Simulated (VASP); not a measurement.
# SrSnP (P4/nmm) in VASP: a series of runs

Runs on SrSnP. Level: PBEsol. Tasks: single point.

Program: VASP 6.6.1. These are calculated values, not measurements. Logs are shortened: lines on timing, memory, paths and dates and some standing lists are left out, and cuts for length are marked.

## 1. The cell of the first run

It takes space group P4/nmm (No. 129, tetragonal). The conventional cell has a = 4.381 Å, b = 4.381 Å, c = 8.982 Å, α = 90.00°, β = 90.00°, γ = 90.00°. Within 4.0 Å of Sr (site symmetry 4mm) lie 5 P at 3.07 to 3.10 Å and 5 Sn at 3.46 to 3.99 Å. Within 3.3 Å of Sn (site symmetry 4mm) lie 1 P at 2.46 Å and 4 Sn at 3.24 Å. Within 3.2 Å of P (site symmetry 4mm) lie 1 Sn at 2.46 Å and 5 Sr at 3.07 to 3.10 Å.

## 2. Single point, PBEsol

INCAR reads:

```
PREC = Accurate ; ENCUT = 520
EDIFF = 1E-6 ; ISMEAR = 1
SIGMA = 0.1 ; LREAL = F
LASPH = T ; NELM = 60
ALGO = Normal ; ISIF = 2
LWAVE = F ; LCHARG = F
GGA = PS ; NBANDS = 38
```

KPOINTS reads:

```
regular mesh
0
Gamma
  6 6 3
```

POSCAR reads:

```
SrSnP
1.0
    4.3811879600      0.0000000000      0.0000000000
    0.0000000000      4.3811879600      0.0000000000
    0.0000000000      0.0000000000      8.9822438000
Sr Sn P
2 2 2
Direct
    0.0000000000      0.5000000000      0.6674646100
    0.5000000000      0.0000000000      0.3325353900
    0.5000000000      0.0000000000      0.9473692400
    0.0000000000      0.5000000000      0.0526307600
    0.0000000000      0.5000000000      0.3260566400
    0.5000000000      0.0000000000      0.6739433600
```

Potentials or basis: VASP PAW PBE potentials, release 64 (Sr_sv, Sn_d, P).

Launch:

```console
> cat potpaw_PBE.64/Sr_sv/POTCAR potpaw_PBE.64/Sn_d/POTCAR potpaw_PBE.64/P/POTCAR > POTCAR
> mpirun -np 1 vasp_std > vasp.out
```

OUTCAR:

```text
PREC = Accurate
   ENCUT = 520
   EDIFF = 1E-6
   ISMEAR = 1
   LREAL = F
   LASPH = T
   NELM = 60
   ISIF = 2
   GGA = PS

 ion  position               nearest neighbor table
   1  0.000  0.500  0.667-   5 3.07   6 3.10   6 3.10   6 3.10   6 3.10   4 3.46   3 3.99   3 3.99
                             3 3.99   3 3.99   2 4.32   2 4.32   2 4.32   2 4.32
   2  0.500  0.000  0.333-   6 3.07   5 3.10   5 3.10   5 3.10   5 3.10   3 3.46   4 3.99   4 3.99
                             4 3.99   4 3.99   1 4.32   1 4.32   1 4.32   1 4.32
   3  0.500  0.000  0.947-   6 2.46   4 3.24   4 3.24   4 3.24   4 3.24   2 3.46   1 3.99   1 3.99
                             1 3.99   1 3.99
   4  0.000  0.500  0.053-   5 2.46   3 3.24   3 3.24   3 3.24   3 3.24   1 3.46   2 3.99   2 3.99
                             2 3.99   2 3.99
   5  0.000  0.500  0.326-   4 2.46   1 3.07   2 3.10   2 3.10   2 3.10   2 3.10
   6  0.500  0.000  0.674-   3 2.46   2 3.07   1 3.10   1 3.10   1 3.10   1 3.10

  LATTYP: Found a simple tetragonal cell.
 ALAT       =     4.3811879600
 C/A-ratio  =     2.0501845349

  Lattice vectors:

 A1 = (   4.3811879600,   0.0000000000,   0.0000000000)
 A2 = (   0.0000000000,   4.3811879600,   0.0000000000)
 A3 = (   0.0000000000,   0.0000000000,   8.9822438000)

Analysis of symmetry for initial positions (statically):
=====================================================================
 Subroutine PRICEL returns:
 Original cell was already a primitive cell.

 Routine SETGRP: Setting up the symmetry group for a
 simple tetragonal supercell.

 Subroutine GETGRP returns: Found 16 space group operations
 (whereof  8 operations were pure point group operations)
 out of a pool of 16 trial point group operations.

The static configuration has the point symmetry D_2d.
 The point group associated with its full space group is D_4h.

Analysis of symmetry for dynamics (positions and initial velocities):
=====================================================================
 Subroutine PRICEL returns:
 Original cell was already a primitive cell.

 Routine SETGRP: Setting up the symmetry group for a
 simple tetragonal supercell.

 Subroutine GETGRP returns: Found 16 space group operations
 (whereof  8 operations were pure point group operations)
 out of a pool of 16 trial point group operations.

The dynamic configuration has the point symmetry D_2d.
 The point group associated with its full space group is D_4h.

 Subroutine INISYM returns: Found 16 space group operations
 (whereof  8 operations are pure point group operations),
 and found     1 'primitive' translations

----------------------------------------------------------------------------------------

                                     Primitive cell

  volume of cell :     172.4124

  direct lattice vectors                    reciprocal lattice vectors
     4.381187960  0.000000000  0.000000000     0.228248596  0.000000000  0.000000000
     0.000000000  4.381187960  0.000000000     0.000000000  0.228248596  0.000000000
     0.000000000  0.000000000  8.982243800     0.000000000  0.000000000  0.111330757

  length of vectors
     4.381187960  4.381187960  8.982243800     0.228248596  0.228248596  0.111330757

  position of ions in fractional coordinates (direct lattice)
     0.000000000  0.500000000  0.667464610
     0.500000000  0.000000000  0.332535390
     0.500000000  0.000000000  0.947369240
     0.000000000  0.500000000  0.052630760
     0.000000000  0.500000000  0.326056640
     0.500000000  0.000000000  0.673943360

  ion indices of the primitive-cell ions
   primitive index   ion index
                 1           1
                 2           2
                 3           3
                 4           4
                 5           5
                 6           6

----------------------------------------------------------------------------------------

 KPOINTS: regular mesh

Automatic generation of k-mesh.
 Grid dimensions read from file:
 generate k-points for:    6    6    3

 Generating k-lattice:

  Cartesian coordinates                     Fractional coordinates (reciprocal lattice)
     0.038041433  0.000000000  0.000000000     0.166666667  0.000000000  0.000000000
     0.000000000  0.038041433  0.000000000     0.000000000  0.166666667  0.000000000
     0.000000000  0.000000000  0.037110252     0.000000000  0.000000000  0.333333333

  Length of vectors
     0.038041433  0.038041433  0.037110252

  Shift w.r.t. Gamma in fractional coordinates (k-lattice)
     0.000000000  0.000000000  0.000000000

 Subroutine IBZKPT returns following result:
 ===========================================

 Found     20 irreducible k-points:

 Following reciprocal coordinates:
            Coordinates               Weight
  0.000000  0.000000  0.000000      1.000000
  0.166667  0.000000  0.000000      4.000000
  0.333333  0.000000  0.000000      4.000000
  0.500000  0.000000  0.000000      2.000000
  0.166667  0.166667  0.000000      4.000000
  0.333333  0.166667  0.000000      8.000000
[... 12 lines left out ...]
  0.500000  0.333333  0.333333      8.000000
  0.500000  0.500000  0.333333      2.000000
   k-points           NKPTS =     20   k-points in BZ     NKDIM =     20   number of bands    NBANDS=     38
   number of dos      NEDOS =    301   number of ions     NIONS =      6
   total plane-waves  NPLWV =  90720
   dimension x,y,z NGX =    36 NGY =   36 NGZ =   70
   dimension x,y,z NGXF=    72 NGYF=   72 NGZF=  140
   ions per type =               2   2   2
   NGX,Y,Z   is equivalent  to a cutoff of  13.66, 13.66, 12.96 a.u.
   NGXF,Y,Z  is equivalent  to a cutoff of  27.32, 27.32, 25.91 a.u.
 SYSTEM =  unknown system
   PREC   = accura    normal or accurate (medium, high low for compatibility)
   ISTART =      0    job   : 0-new  1-cont  2-samecut
   ICHARG =      2    charge: 1-file 2-atom 10-const
   ISPIN  =      1    spin polarized calculation?
   LNONCOLLINEAR =      F non collinear calculations
   LSORBIT =      F    spin-orbit coupling
   LASPH  =      T    aspherical Exc in radial PAW
   ENCUT  =  520.0 eV  38.22 Ry    6.18 a.u.   8.15  8.15 16.70*2*pi/ulx,y,z
   NELM   =     60;   NELMIN=  2; NELMDL= -5     # of ELM steps
   EDIFF  = 0.1E-05   stopping-criterion for ELM
   LREAL  =      F    real-space projection
[... 7 lines left out ...]
   TEBEG  =    0.0;   TEEND  =   0.0 temperature during run
   PSTRESS=    0.0 pullay stress
   NELECT =      58.0000    total number of electrons
   NUPDOWN=      -1.0000    fix difference up-down
   EMIN   =  10.00;   EMAX   =-10.00  energy-range for DOS
   EFERMI =   0.00;   METHOD = LEGACY
   ISMEAR =     1;   SIGMA  =   0.10  broadening in eV -4-tet -1-fermi 0-gaus
   EFERMI_NEDOS =   21; number of points for ismear=-14 and -15
   IALGO  =     38    algorithm
   IMIX   =      4    mixing-type and parameters
     AMIX     =   0.40;   BMIX     =  1.00
     AMIX_MAG =   1.60;   BMIX_MAG =  1.00
  volume/ion in A,a.u.               =      28.74       193.92
  Fermi-wavevector in a.u.,A,eV,Ry     =   1.138574  2.151593 17.637925  1.296351
  Thomas-Fermi vector in A             =   2.275278
   LORBIT       =      0    0 simple, 1 ext, 2 COOP (PROOUT), +10 PAW based schemes
   GGA     = PS    functional components
   LHFCALC =     F    Hartree Fock is set to
   AEXX    =    0.0000 exact exchange contribution
   IVDW    =     0    specifies the selected vdW correction
   LEPSILON=     F    determine dielectric tensor
   LRPA    =     F    only Hartree local field effects (RPA)
 non-spin polarized calculation
 Methfessel and Paxton  Order N= 1 SIGMA  =   0.10
  energy-cutoff  :      520.00
  volume of cell :      172.41
 maximum number of plane-waves:      4688
 NGX is ok and might be reduce to    36
   NGX = 17   NGY = 17   NGZ = 33

 number of electron      57.9999999 magnetization

 Free energy of the ion-electron system (eV)
  ---------------------------------------------------
  ext. energy  EPLUGINS =         0.00000000
  ---------------------------------------------------
  free energy    TOTEN  =       -28.26061087 eV

  energy without entropy =      -28.25695710  energy(sigma->0) =      -28.25939295

 E-fermi :   4.3911     XC(G=0):  -9.3794

 val. band max:        4.3737428030   @ k =   0.5000   0.1667   0.3333
 cond. band min:       4.4509864027   @ k =   0.1667   0.0000   0.0000
 fundamental gap:      0.0772435996
 Fermi energy:         4.3911152373

 k-point     1 :       0.0000    0.0000    0.0000
  band No.  band energies     occupation
      1     -30.4683      2.00000
      2     -30.4585      2.00000
      3     -17.0809      2.00000
      4     -17.0152      2.00000
      5     -16.9601      2.00000
      6     -16.9269      2.00000
[... 30 lines left out ...]
     37       8.5515      0.00000
     38       8.5534      0.00000

 k-point     2 :       0.1667    0.0000    0.0000
  band No.  band energies     occupation
      1     -30.4666      2.00000
      2     -30.4582      2.00000
      3     -17.0710      2.00000
      4     -17.0055      2.00000
      5     -16.9644      2.00000
      6     -16.9386      2.00000
[... 30 lines left out ...]
     37       8.6335      0.00000
     38       8.6680      0.00000

 k-point     3 :       0.3333    0.0000    0.0000
  band No.  band energies     occupation
      1     -30.4628      2.00000
      2     -30.4579      2.00000
      3     -17.0422      2.00000
      4     -16.9827      2.00000
      5     -16.9712      2.00000
      6     -16.9532      2.00000
[... 30 lines left out ...]
     37       8.9090      0.00000
[... 617 lines left out ...]
 k-point    19 :       0.5000    0.3333    0.3333
  band No.  band energies     occupation
      1     -30.4564      2.00000
      2     -30.4564      2.00000
      3     -17.0011      2.00000
      4     -17.0011      2.00000
      5     -16.9407      2.00000
      6     -16.9407      2.00000
[... 30 lines left out ...]
     37       9.7336      0.00000
     38       9.7339      0.00000

 k-point    20 :       0.5000    0.5000    0.3333
  band No.  band energies     occupation
      1     -30.4554      2.00000
      2     -30.4554      2.00000
      3     -16.9994      2.00000
      4     -16.9994      2.00000
      5     -16.9368      2.00000
      6     -16.9368      2.00000
[... 30 lines left out ...]
     37       9.0805      0.00000
     38       9.0805      0.00000

------------------------ aborting loop because EDIFF is reached ----------------------------------------

  FORCE on cell =-STRESS in cart. coord.  units (eV):
  Direction    XX          YY          ZZ          XY          YZ          ZX
  --------------------------------------------------------------------------------------
  -------------------------------------------------------------------------------------
  Total       -1.8379904     -1.8379904     -0.9991683      0.0000000      0.0000000      0.0000000
  in kB      -17.0798957    -17.0798957     -9.2849724      0.0000000      0.0000000      0.0000000
  external PRESSURE =     -14.4815880 kB  Pullay stress =       0.0000000 kB

 VOLUME and BASIS-vectors are now :
 -----------------------------------------------------------------------------
  energy-cutoff  :      520.00
  volume of cell :      172.41
      direct lattice vectors                 reciprocal lattice vectors
     4.381187960  0.000000000  0.000000000     0.228248596  0.000000000  0.000000000
     0.000000000  4.381187960  0.000000000     0.000000000  0.228248596  0.000000000
     0.000000000  0.000000000  8.982243800     0.000000000  0.000000000  0.111330757

 POSITION                                       TOTAL-FORCE (eV/Angst)
 -----------------------------------------------------------------------------------
      0.00000      2.19059      5.99533        -0.000000      0.000000     -0.016245
      2.19059      0.00000      2.98691         0.000000      0.000000      0.016245
      2.19059      0.00000      8.50950         0.000000      0.000000      0.104896
      0.00000      2.19059      0.47274        -0.000000     -0.000000     -0.104896
      0.00000      2.19059      2.92872         0.000000     -0.000000      0.121170
      2.19059      0.00000      6.05352         0.000000      0.000000     -0.121170
 -----------------------------------------------------------------------------------
    total drift:                                0.000000      0.000000     -0.000000

  FREE ENERGIE OF THE ION-ELECTRON SYSTEM (eV)
  ---------------------------------------------------
  free  energy   TOTEN  =       -28.2606108709 eV

  energy  without entropy=      -28.2569571022  energy(sigma->0) =      -28.25939295
```

It took 3.4 min on 1 thread of Oxide Virtual Turin-like, shared host; peak memory 0.32 GiB.

Results:

```
Free energy            : -28.2606 eV
Pressure               : -1.4 GPa
Largest force          : 0.121 eV/Å
Band gap on the k mesh : zero (bands 29 and 30 overlap by 2.91 eV)
```

Forces on the atoms (eV/Å):
```
Sr   0.000  0.000 -0.016
Sr   0.000  0.000  0.016
Sn   0.000  0.000  0.105
Sn   0.000  0.000 -0.105
P    0.000  0.000  0.121
P    0.000  0.000 -0.121
```

Stress tensor (GPa, compression positive):
```
-1.71  0.00  0.00
 0.00 -1.71  0.00
 0.00  0.00 -0.93
```

Levels at points of the mesh, in eV from the Fermi level:
```csv
k point,band 26,band 27,band 28,band 29,band 30,band 31,band 32,band 33
"(0.00, 0.00, 0.00)",-1.54,-0.51,-0.51,0.09,0.09,1.12,2.12,2.69
"(0.50, 0.00, 0.00)",-1.89,-1.54,-1.54,1.40,1.40,1.42,1.42,2.84
"(0.50, 0.50, 0.00)",-2.25,-1.56,-1.56,-1.39,-1.39,2.56,2.56,3.02
```

Caveat: the PAW data sets were made with another functional, which shifts forces and pressure a little; spin-orbit coupling is left out, which moves the levels of the heavy elements.

## 3. Single point, PBEsol

INCAR reads:

```
SYSTEM = SrSnP
  PREC = Accurate
  ENCUT = 520
  EDIFF = 1E-7
  ISMEAR = 1
  SIGMA = 0.1
  LREAL = .FALSE.
  LASPH = .TRUE.
  NELM = 100
  ALGO = Normal
  ISIF = 2
  LWAVE = .FALSE.
  LCHARG = .FALSE.
  GGA = PS
  NBANDS = 38
```

KPOINTS reads:

```
regular mesh
0
G
  6 6 3
  0 0 0
```

POSCAR is that of step 2.

Potentials or basis: VASP PAW PBE potentials, release 64 (Sr_sv, Sn_d, P).

Launch:

```console
> cat potpaw_PBE.64/Sr_sv/POTCAR potpaw_PBE.64/Sn_d/POTCAR potpaw_PBE.64/P/POTCAR > POTCAR
> mpirun -np 1 vasp_std > vasp.out
```

Run time: 4.8 min. Hardware: 1 thread of Oxide Virtual Turin-like, shared host; peak memory 0.32 GiB.

Results (log left out):

```yaml
Free_energy: -28.2606 eV
Pressure: -1.4 GPa
Largest_force: 0.121 eV/Å
Band_gap_on_the_k_mesh: zero (bands 29 and 30 overlap by 2.91 eV)
```

Forces in eV/Å, atoms in the order of the input:
```
Sr   0.000  0.000 -0.016
Sr   0.000  0.000  0.016
Sn   0.000  0.000  0.105
Sn   0.000  0.000 -0.105
P    0.000  0.000  0.121
P    0.000  0.000 -0.121
```

Stress tensor (GPa, compression positive):
```
-1.71  0.00  0.00
 0.00 -1.71  0.00
 0.00  0.00 -0.93
```

Levels at points of the mesh, in eV from the Fermi level:
```
           k point  band 25  band 26  band 27  band 28  band 29  band 30  band 31  band 32  band 33  band 34
(0.00, 0.00, 0.00)    -1.59    -1.54    -0.51    -0.51     0.09     0.09     1.12     2.12     2.69     3.35
(0.50, 0.00, 0.00)    -1.89    -1.89    -1.54    -1.54     1.40     1.40     1.42     1.42     2.84     2.84
(0.50, 0.50, 0.00)    -2.25    -2.25    -1.56    -1.56    -1.39    -1.39     2.56     2.56     3.02     3.02
```

Caveat: the PAW data sets were made with another functional, which shifts forces and pressure a little; spin-orbit coupling is left out, which moves the levels of the heavy elements.

The gap in the log of VASP goes by the Fermi energy; the results here count the filled bands.